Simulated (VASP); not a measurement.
# GaIr (P4/mmm) in VASP: further runs

GaIr is run at these levels: PBEsol; tasks: single point.

Program: VASP 6.6.1. These are calculated values, not measurements. Logs are shortened: lines on timing, memory, paths and dates and some standing lists are left out, and cuts for length are marked.

## Step 1: The cell of the first run

The structure is tetragonal, space group P4/mmm (No. 123). The conventional cell has a = 3.004 Å, b = 3.004 Å, c = 2.704 Å, α = 90.00°, β = 90.00°, γ = 90.00°. Ga (site symmetry 4/mmm) has 8 Ir at 2.52 Å and 6 Ga at 2.70 to 3.00 Å within 3.3 Å. Within 3.3 Å of Ir (site symmetry 4/mmm) lie 8 Ga at 2.52 Å and 6 Ir at 2.70 to 3.00 Å.

## Step 2: Single point, PBEsol (strain -0.1000 x Voigt [1, 0, 0, 0, 0, 0])

The input, INCAR:

```
PREC = Accurate
ENCUT = 520
EDIFF = 1E-6
ISMEAR = 0
SIGMA = 0.15
LREAL = F
LASPH = T
NELM = 80
ALGO = Fast
ISIF = 2
LWAVE = F
LCHARG = T
GGA = PS
LELF = T
LVHAR = T
NBANDS = 18
```

The input, KPOINTS:

```
regular mesh
0
Gamma
  16 16 16
```

The input, POSCAR:

```
GaIr
1.0
    2.7036000000      0.0000000000      0.0000000000
    0.0000000000      3.0040000000      0.0000000000
    0.0000000000      0.0000000000      3.0040000000
Ga Ir
1 1
Direct
    0.0000000000      0.0000000000      0.0000000000
    0.5000000000      0.5000000000      0.5000000000
```

Potentials or basis: VASP PAW PBE potentials, release 64 (Ga_d, Ir).

Started as:

```console
cat potpaw_PBE.64/Ga_d/POTCAR potpaw_PBE.64/Ir/POTCAR > POTCAR
mpirun -np 1 vasp_std > vasp.out
```

OUTCAR:

```text
PREC = Accurate
   ENCUT = 520
   EDIFF = 1E-6
   ISMEAR = 0
   LREAL = F
   LASPH = T
   NELM = 80
   ISIF = 2
   GGA = PS

 ion  position               nearest neighbor table
   1  0.000  0.000  0.000-   2 2.52   2 2.52   2 2.52   2 2.52   2 2.52   2 2.52   2 2.52   2 2.52

   2  0.500  0.500  0.500-   1 2.52   1 2.52   1 2.52   1 2.52   1 2.52   1 2.52   1 2.52   1 2.52

  LATTYP: Found a simple tetragonal cell.
 ALAT       =     3.0040000000
 C/A-ratio  =     0.9000000000

  Lattice vectors:

 A1 = (   0.0000000000,   3.0040000000,   0.0000000000)
 A2 = (   0.0000000000,   0.0000000000,   3.0040000000)
 A3 = (   2.7036000000,   0.0000000000,   0.0000000000)

Analysis of symmetry for initial positions (statically):
=====================================================================
 Subroutine PRICEL returns:
 Original cell was already a primitive cell.

 Routine SETGRP: Setting up the symmetry group for a
 simple tetragonal supercell.

 Subroutine GETGRP returns: Found 16 space group operations
 (whereof 16 operations were pure point group operations)
 out of a pool of 16 trial point group operations.

The static configuration has the point symmetry D_4h.

Analysis of symmetry for dynamics (positions and initial velocities):
=====================================================================
 Subroutine PRICEL returns:
 Original cell was already a primitive cell.

 Routine SETGRP: Setting up the symmetry group for a
 simple tetragonal supercell.

 Subroutine GETGRP returns: Found 16 space group operations
 (whereof 16 operations were pure point group operations)
 out of a pool of 16 trial point group operations.

The dynamic configuration has the point symmetry D_4h.

 Subroutine INISYM returns: Found 16 space group operations
 (whereof 16 operations are pure point group operations),
 and found     1 'primitive' translations

----------------------------------------------------------------------------------------

                                     Primitive cell

  volume of cell :      24.3973

  direct lattice vectors                    reciprocal lattice vectors
     2.703600000  0.000000000  0.000000000     0.369877201  0.000000000  0.000000000
     0.000000000  3.004000000  0.000000000     0.000000000  0.332889481  0.000000000
     0.000000000  0.000000000  3.004000000     0.000000000  0.000000000  0.332889481

  length of vectors
     2.703600000  3.004000000  3.004000000     0.369877201  0.332889481  0.332889481

  position of ions in fractional coordinates (direct lattice)
     0.000000000  0.000000000  0.000000000
     0.500000000  0.500000000  0.500000000

  ion indices of the primitive-cell ions
   primitive index   ion index
                 1           1
                 2           2

----------------------------------------------------------------------------------------

 KPOINTS: regular mesh

Automatic generation of k-mesh.
 Grid dimensions read from file:
 generate k-points for:   16   16   16

 Generating k-lattice:

  Cartesian coordinates                     Fractional coordinates (reciprocal lattice)
     0.023117325  0.000000000  0.000000000     0.062500000  0.000000000  0.000000000
     0.000000000  0.020805593  0.000000000     0.000000000  0.062500000  0.000000000
     0.000000000  0.000000000  0.020805593     0.000000000  0.000000000  0.062500000

  Length of vectors
     0.023117325  0.020805593  0.020805593

  Shift w.r.t. Gamma in fractional coordinates (k-lattice)
     0.000000000  0.000000000  0.000000000

 Subroutine IBZKPT returns following result:
 ===========================================

 Found    405 irreducible k-points:

 Following reciprocal coordinates:
            Coordinates               Weight
  0.000000  0.000000  0.000000      1.000000
  0.062500  0.000000  0.000000      2.000000
  0.125000  0.000000  0.000000      2.000000
  0.187500  0.000000  0.000000      2.000000
  0.250000  0.000000  0.000000      2.000000
  0.312500  0.000000  0.000000      2.000000
[... 16 lines left out ...]
  0.250000  0.125000  0.000000      8.000000
  0.312500  0.125000  0.000000      8.000000
 [... further k-points ...]
   k-points           NKPTS =    405   k-points in BZ     NKDIM =    405   number of bands    NBANDS=     18
   number of dos      NEDOS =    301   number of ions     NIONS =      2
   total plane-waves  NPLWV =  11520
   dimension x,y,z NGX =    20 NGY =   24 NGZ =   24
   dimension x,y,z NGXF=    40 NGYF=   48 NGZF=   48
   ions per type =               1   1
   NGX,Y,Z   is equivalent  to a cutoff of  12.30, 13.28, 13.28 a.u.
   NGXF,Y,Z  is equivalent  to a cutoff of  24.60, 26.56, 26.56 a.u.
 SYSTEM =  unknown system
   PREC   = accura    normal or accurate (medium, high low for compatibility)
   ISTART =      0    job   : 0-new  1-cont  2-samecut
   ICHARG =      2    charge: 1-file 2-atom 10-const
   ISPIN  =      1    spin polarized calculation?
   LNONCOLLINEAR =      F non collinear calculations
   LSORBIT =      F    spin-orbit coupling
   LASPH  =      T    aspherical Exc in radial PAW
   ENCUT  =  520.0 eV  38.22 Ry    6.18 a.u.   5.03  5.59  5.59*2*pi/ulx,y,z
   NELM   =     80;   NELMIN=  2; NELMDL= -5     # of ELM steps
   EDIFF  = 0.1E-05   stopping-criterion for ELM
   LREAL  =      F    real-space projection
   EDIFFG = 0.1E-04   stopping-criterion for IOM
   NSW    =      0    number of steps for IOM
   IBRION =     -1    ionic relax: 0-MD 1-quasi-New 2-CG
   NFREE  =      0    steps in history (QN), initial steepest desc. (CG)
   ISIF   =      2    stress and relaxation
   ISYM   =      2    0-nonsym 1-usesym 2-fastsym
   POTIM  = 0.5000    time-step for ionic-motion
   TEBEG  =    0.0;   TEEND  =   0.0 temperature during run
   PSTRESS=    0.0 pullay stress
   NELECT =      22.0000    total number of electrons
   NUPDOWN=      -1.0000    fix difference up-down
   EMIN   =  10.00;   EMAX   =-10.00  energy-range for DOS
   EFERMI =   0.00;   METHOD = LEGACY
   ISMEAR =     0;   SIGMA  =   0.15  broadening in eV -4-tet -1-fermi 0-gaus
   EFERMI_NEDOS =   21; number of points for ismear=-14 and -15
   IALGO  =     68    algorithm
   IMIX   =      4    mixing-type and parameters
     AMIX     =   0.40;   BMIX     =  1.00
     AMIX_MAG =   1.60;   BMIX_MAG =  1.00
  volume/ion in A,a.u.               =      12.20        82.32
  Fermi-wavevector in a.u.,A,eV,Ry     =   1.581618  2.988825 34.035189  2.501516
  Thomas-Fermi vector in A             =   2.681666
   LORBIT       =      0    0 simple, 1 ext, 2 COOP (PROOUT), +10 PAW based schemes
   GGA     = PS    functional components
   LHFCALC =     F    Hartree Fock is set to
   AEXX    =    0.0000 exact exchange contribution
   IVDW    =     0    specifies the selected vdW correction
   LEPSILON=     F    determine dielectric tensor
   LRPA    =     F    only Hartree local field effects (RPA)
 non-spin polarized calculation
 RMM-DIIS sequential band-by-band and
 Gauss-broadening in eV      SIGMA  =   0.15
  energy-cutoff  :      520.00
  volume of cell :       24.40
 maximum number of plane-waves:       683
   NGX = 11   NGY = 11   NGZ = 11

 number of electron      22.0000010 magnetization

 Free energy of the ion-electron system (eV)
  ---------------------------------------------------
  ext. energy  EPLUGINS =         0.00000000
  ---------------------------------------------------
  free energy    TOTEN  =       -13.48630996 eV

  energy without entropy =      -13.47578469  energy(sigma->0) =      -13.48104733

 E-fermi :  11.5051     XC(G=0): -14.2857

 val. band max:       11.5004607147   @ k =   0.4375   0.4375   0.3750
 cond. band min:      11.5107888055   @ k =   0.1250   0.5000   0.1250
 fundamental gap:      0.0103280908
 Fermi energy:        11.5051061048

 k-point     1 :       0.0000    0.0000    0.0000
  band No.  band energies     occupation
      1      -4.4167      2.00000
      2      -4.2971      2.00000
      3      -4.0119      2.00000
      4      -3.9237      2.00000
      5      -3.9237      2.00000
      6      -2.5549      2.00000
[... 10 lines left out ...]
     17      26.1028      0.00000
     18      29.3793      0.00000

 k-point     2 :       0.0625    0.0000    0.0000
  band No.  band energies     occupation
      1      -4.3962      2.00000
      2      -4.2913      2.00000
      3      -4.0088      2.00000
      4      -3.9301      2.00000
      5      -3.9301      2.00000
      6      -2.4568      2.00000
[... 10 lines left out ...]
     17      26.8561      0.00000
     18      29.5551      0.00000

 k-point     3 :       0.1250    0.0000    0.0000
  band No.  band energies     occupation
      1      -4.3389      2.00000
      2      -4.2748      2.00000
      3      -4.0000      2.00000
      4      -3.9484      2.00000
      5      -3.9484      2.00000
      6      -2.1654      2.00000
[... 10 lines left out ...]
     17      28.7337      0.00000
     18      30.0245      0.00000

 k-point     4 :       0.1875    0.0000    0.0000
  band No.  band energies     occupation
      1      -4.2554      2.00000
      2      -4.2501      2.00000
      3      -3.9869      2.00000
      4      -3.9755      2.00000
      5      -3.9755      2.00000
      6      -1.6898      2.00000
[... 10 lines left out ...]
     17      30.4456      0.00000
     18      31.1508      0.00000

 k-point     5 :       0.2500    0.0000    0.0000
  band No.  band energies     occupation
      1      -4.2210      2.00000
      2      -4.1597      2.00000
      3      -4.0072      2.00000
      4      -4.0072      2.00000
      5      -3.9714      2.00000
      6      -1.0442      2.00000
[... 10 lines left out ...]
     17      29.8209      0.00000
     18      29.8215      0.00000

 k-point     6 :       0.3125    0.0000    0.0000
  band No.  band energies     occupation
      1      -4.1918      2.00000
      2      -4.0668      2.00000
      3      -4.0386      2.00000
      4      -4.0386      2.00000
      5      -3.9559      2.00000
      6      -0.2482      2.00000
[... 10 lines left out ...]
     17      28.3092      0.00000
     18      28.3094      0.00000

 k-point     7 :       0.3750    0.0000    0.0000
  band No.  band energies     occupation
      1      -4.1671      2.00000
      2      -4.0649      2.00000
      3      -4.0649      2.00000
      4      -3.9899      2.00000
      5      -3.9427      2.00000
      6       0.6696      2.00000
[... 10 lines left out ...]
     17      26.6348      0.00000
     18      26.6375      0.00000

 k-point     8 :       0.4375    0.0000    0.0000
  band No.  band energies     occupation
      1      -4.1505      2.00000
      2      -4.0824      2.00000
      3      -4.0824      2.00000
      4      -3.9394      2.00000
      5      -3.9339      2.00000
      6       1.6449      2.00000
[... 10 lines left out ...]
     17      24.9882      0.00000
     18      24.9959      0.00000
[... 229 lines left out ...]
     17      25.8246      0.00000
     18      29.3390      0.00000

 k-point    20 :       0.0625    0.1250    0.0000
  band No.  band energies     occupation
      1      -4.3796      2.00000
      2      -4.2519      2.00000
      3      -4.0128      2.00000
      4      -3.9384      2.00000
      5      -3.9246      2.00000
      6      -2.1295      2.00000
[... 10 lines left out ...]
     17      26.1932      0.00000
     18      29.5155      0.00000

 k-point    21 :       0.1250    0.1250    0.0000
  band No.  band energies     occupation
      1      -4.3235      2.00000
      2      -4.2368      2.00000
      3      -4.0114      2.00000
      4      -3.9644      2.00000
      5      -3.9408      2.00000
      6      -1.8374      2.00000
[... 10 lines left out ...]
     17      27.8197      0.00000
     18      30.0623      0.00000

 k-point    22 :       0.1875    0.1250    0.0000
  band No.  band energies     occupation
      1      -4.2458      2.00000
      2      -4.2099      2.00000
      3      -4.0141      2.00000
      4      -4.0007      2.00000
      5      -3.9600      2.00000
      6      -1.3648      2.00000
[... 10 lines left out ...]
     17      29.3609      0.00000
     18      30.2675      0.00000

 k-point    23 :       0.2500    0.1250    0.0000
  band No.  band energies     occupation
      1      -4.1974      2.00000
      2      -4.1381      2.00000
      3      -4.0407      2.00000
      4      -4.0302      2.00000
      5      -3.9696      2.00000
      6      -0.7283      2.00000
[... 10 lines left out ...]
     17      28.3264      0.00000
     18      29.6338      0.00000

 k-point    24 :       0.3125    0.1250    0.0000
  band No.  band energies     occupation
      1      -4.1701      2.00000
      2      -4.0795      2.00000
      3      -4.0566      2.00000
      4      -4.0475      2.00000
      5      -3.9688      2.00000
      6       0.0523      2.00000
[... 10 lines left out ...]
     17      26.5803      0.00000
     18      27.9666      0.00000

 [... further k-points ...]
[... 5 lines left out ...]
  --------------------------------------------------------------------------------------
  -------------------------------------------------------------------------------------
  Total        9.6003285      5.0350352      5.0350352      0.0000000      0.0000000      0.0000000
  in kB      630.4554177    330.6517309    330.6517309      0.0000000      0.0000000      0.0000000
  external PRESSURE =     430.5862932 kB  Pullay stress =       0.0000000 kB

 VOLUME and BASIS-vectors are now :
 -----------------------------------------------------------------------------
  energy-cutoff  :      520.00
  volume of cell :       24.40
      direct lattice vectors                 reciprocal lattice vectors
     2.703600000  0.000000000  0.000000000     0.369877201  0.000000000  0.000000000
     0.000000000  3.004000000  0.000000000     0.000000000  0.332889481  0.000000000
     0.000000000  0.000000000  3.004000000     0.000000000  0.000000000  0.332889481

 POSITION                                       TOTAL-FORCE (eV/Angst)
 -----------------------------------------------------------------------------------
      0.00000      0.00000      0.00000         0.000000      0.000000      0.000000
      1.35180      1.50200      1.50200         0.000000      0.000000      0.000000
 -----------------------------------------------------------------------------------
    total drift:                               -0.000000      0.000000      0.000000

  FREE ENERGIE OF THE ION-ELECTRON SYSTEM (eV)
  ---------------------------------------------------
  free  energy   TOTEN  =       -13.4863099639 eV

  energy  without entropy=      -13.4757846896  energy(sigma->0) =      -13.48104733
```

Wall time 2.6 min (1 thread of Oxide Virtual Turin-like, shared host); peak memory 0.26 GiB.

What came out:

- Free energy: -13.4863 eV
- Pressure: 43.1 GPa
- Band gap on the k mesh: zero (bands 11 and 12 overlap by 1.47 eV)

Levels at points of the mesh, in eV from the Fermi level:
| k point | band 9 | band 10 | band 11 | band 12 | band 13 | band 14 |
| --- | --- | --- | --- | --- | --- | --- |
| (0.00, 0.00, 0.00) | -1.86 | -0.98 | -0.98 | 3.00 | 3.00 | 6.66 |
| (0.50, 0.00, 0.00) | -4.58 | -4.58 | -1.71 | 2.36 | 8.64 | 11.63 |
| (0.00, 0.50, 0.00) | -4.55 | -2.89 | -0.98 | -0.11 | 8.53 | 11.12 |
| (0.50, 0.50, 0.00) | -3.37 | -3.15 | -2.84 | 0.24 | 4.66 | 4.88 |
| (0.00, 0.50, 0.50) | -4.24 | -2.01 | -2.01 | -0.43 | 2.50 | 4.38 |
| (0.50, 0.50, 0.50) | -1.20 | -0.16 | 0.69 | 3.79 | 3.79 | 4.26 |

Caveat: the cell differs from its parent crystal (strain -0.1000 x Voigt [1, 0, 0, 0, 0, 0]); the stress differs along the axes, from 33 to 63 GPa; the PAW data sets were made with another functional, which shifts forces and pressure a little; spin-orbit coupling is left out, which moves the levels of the heavy elements.

(Continued in part 2 of 3.)
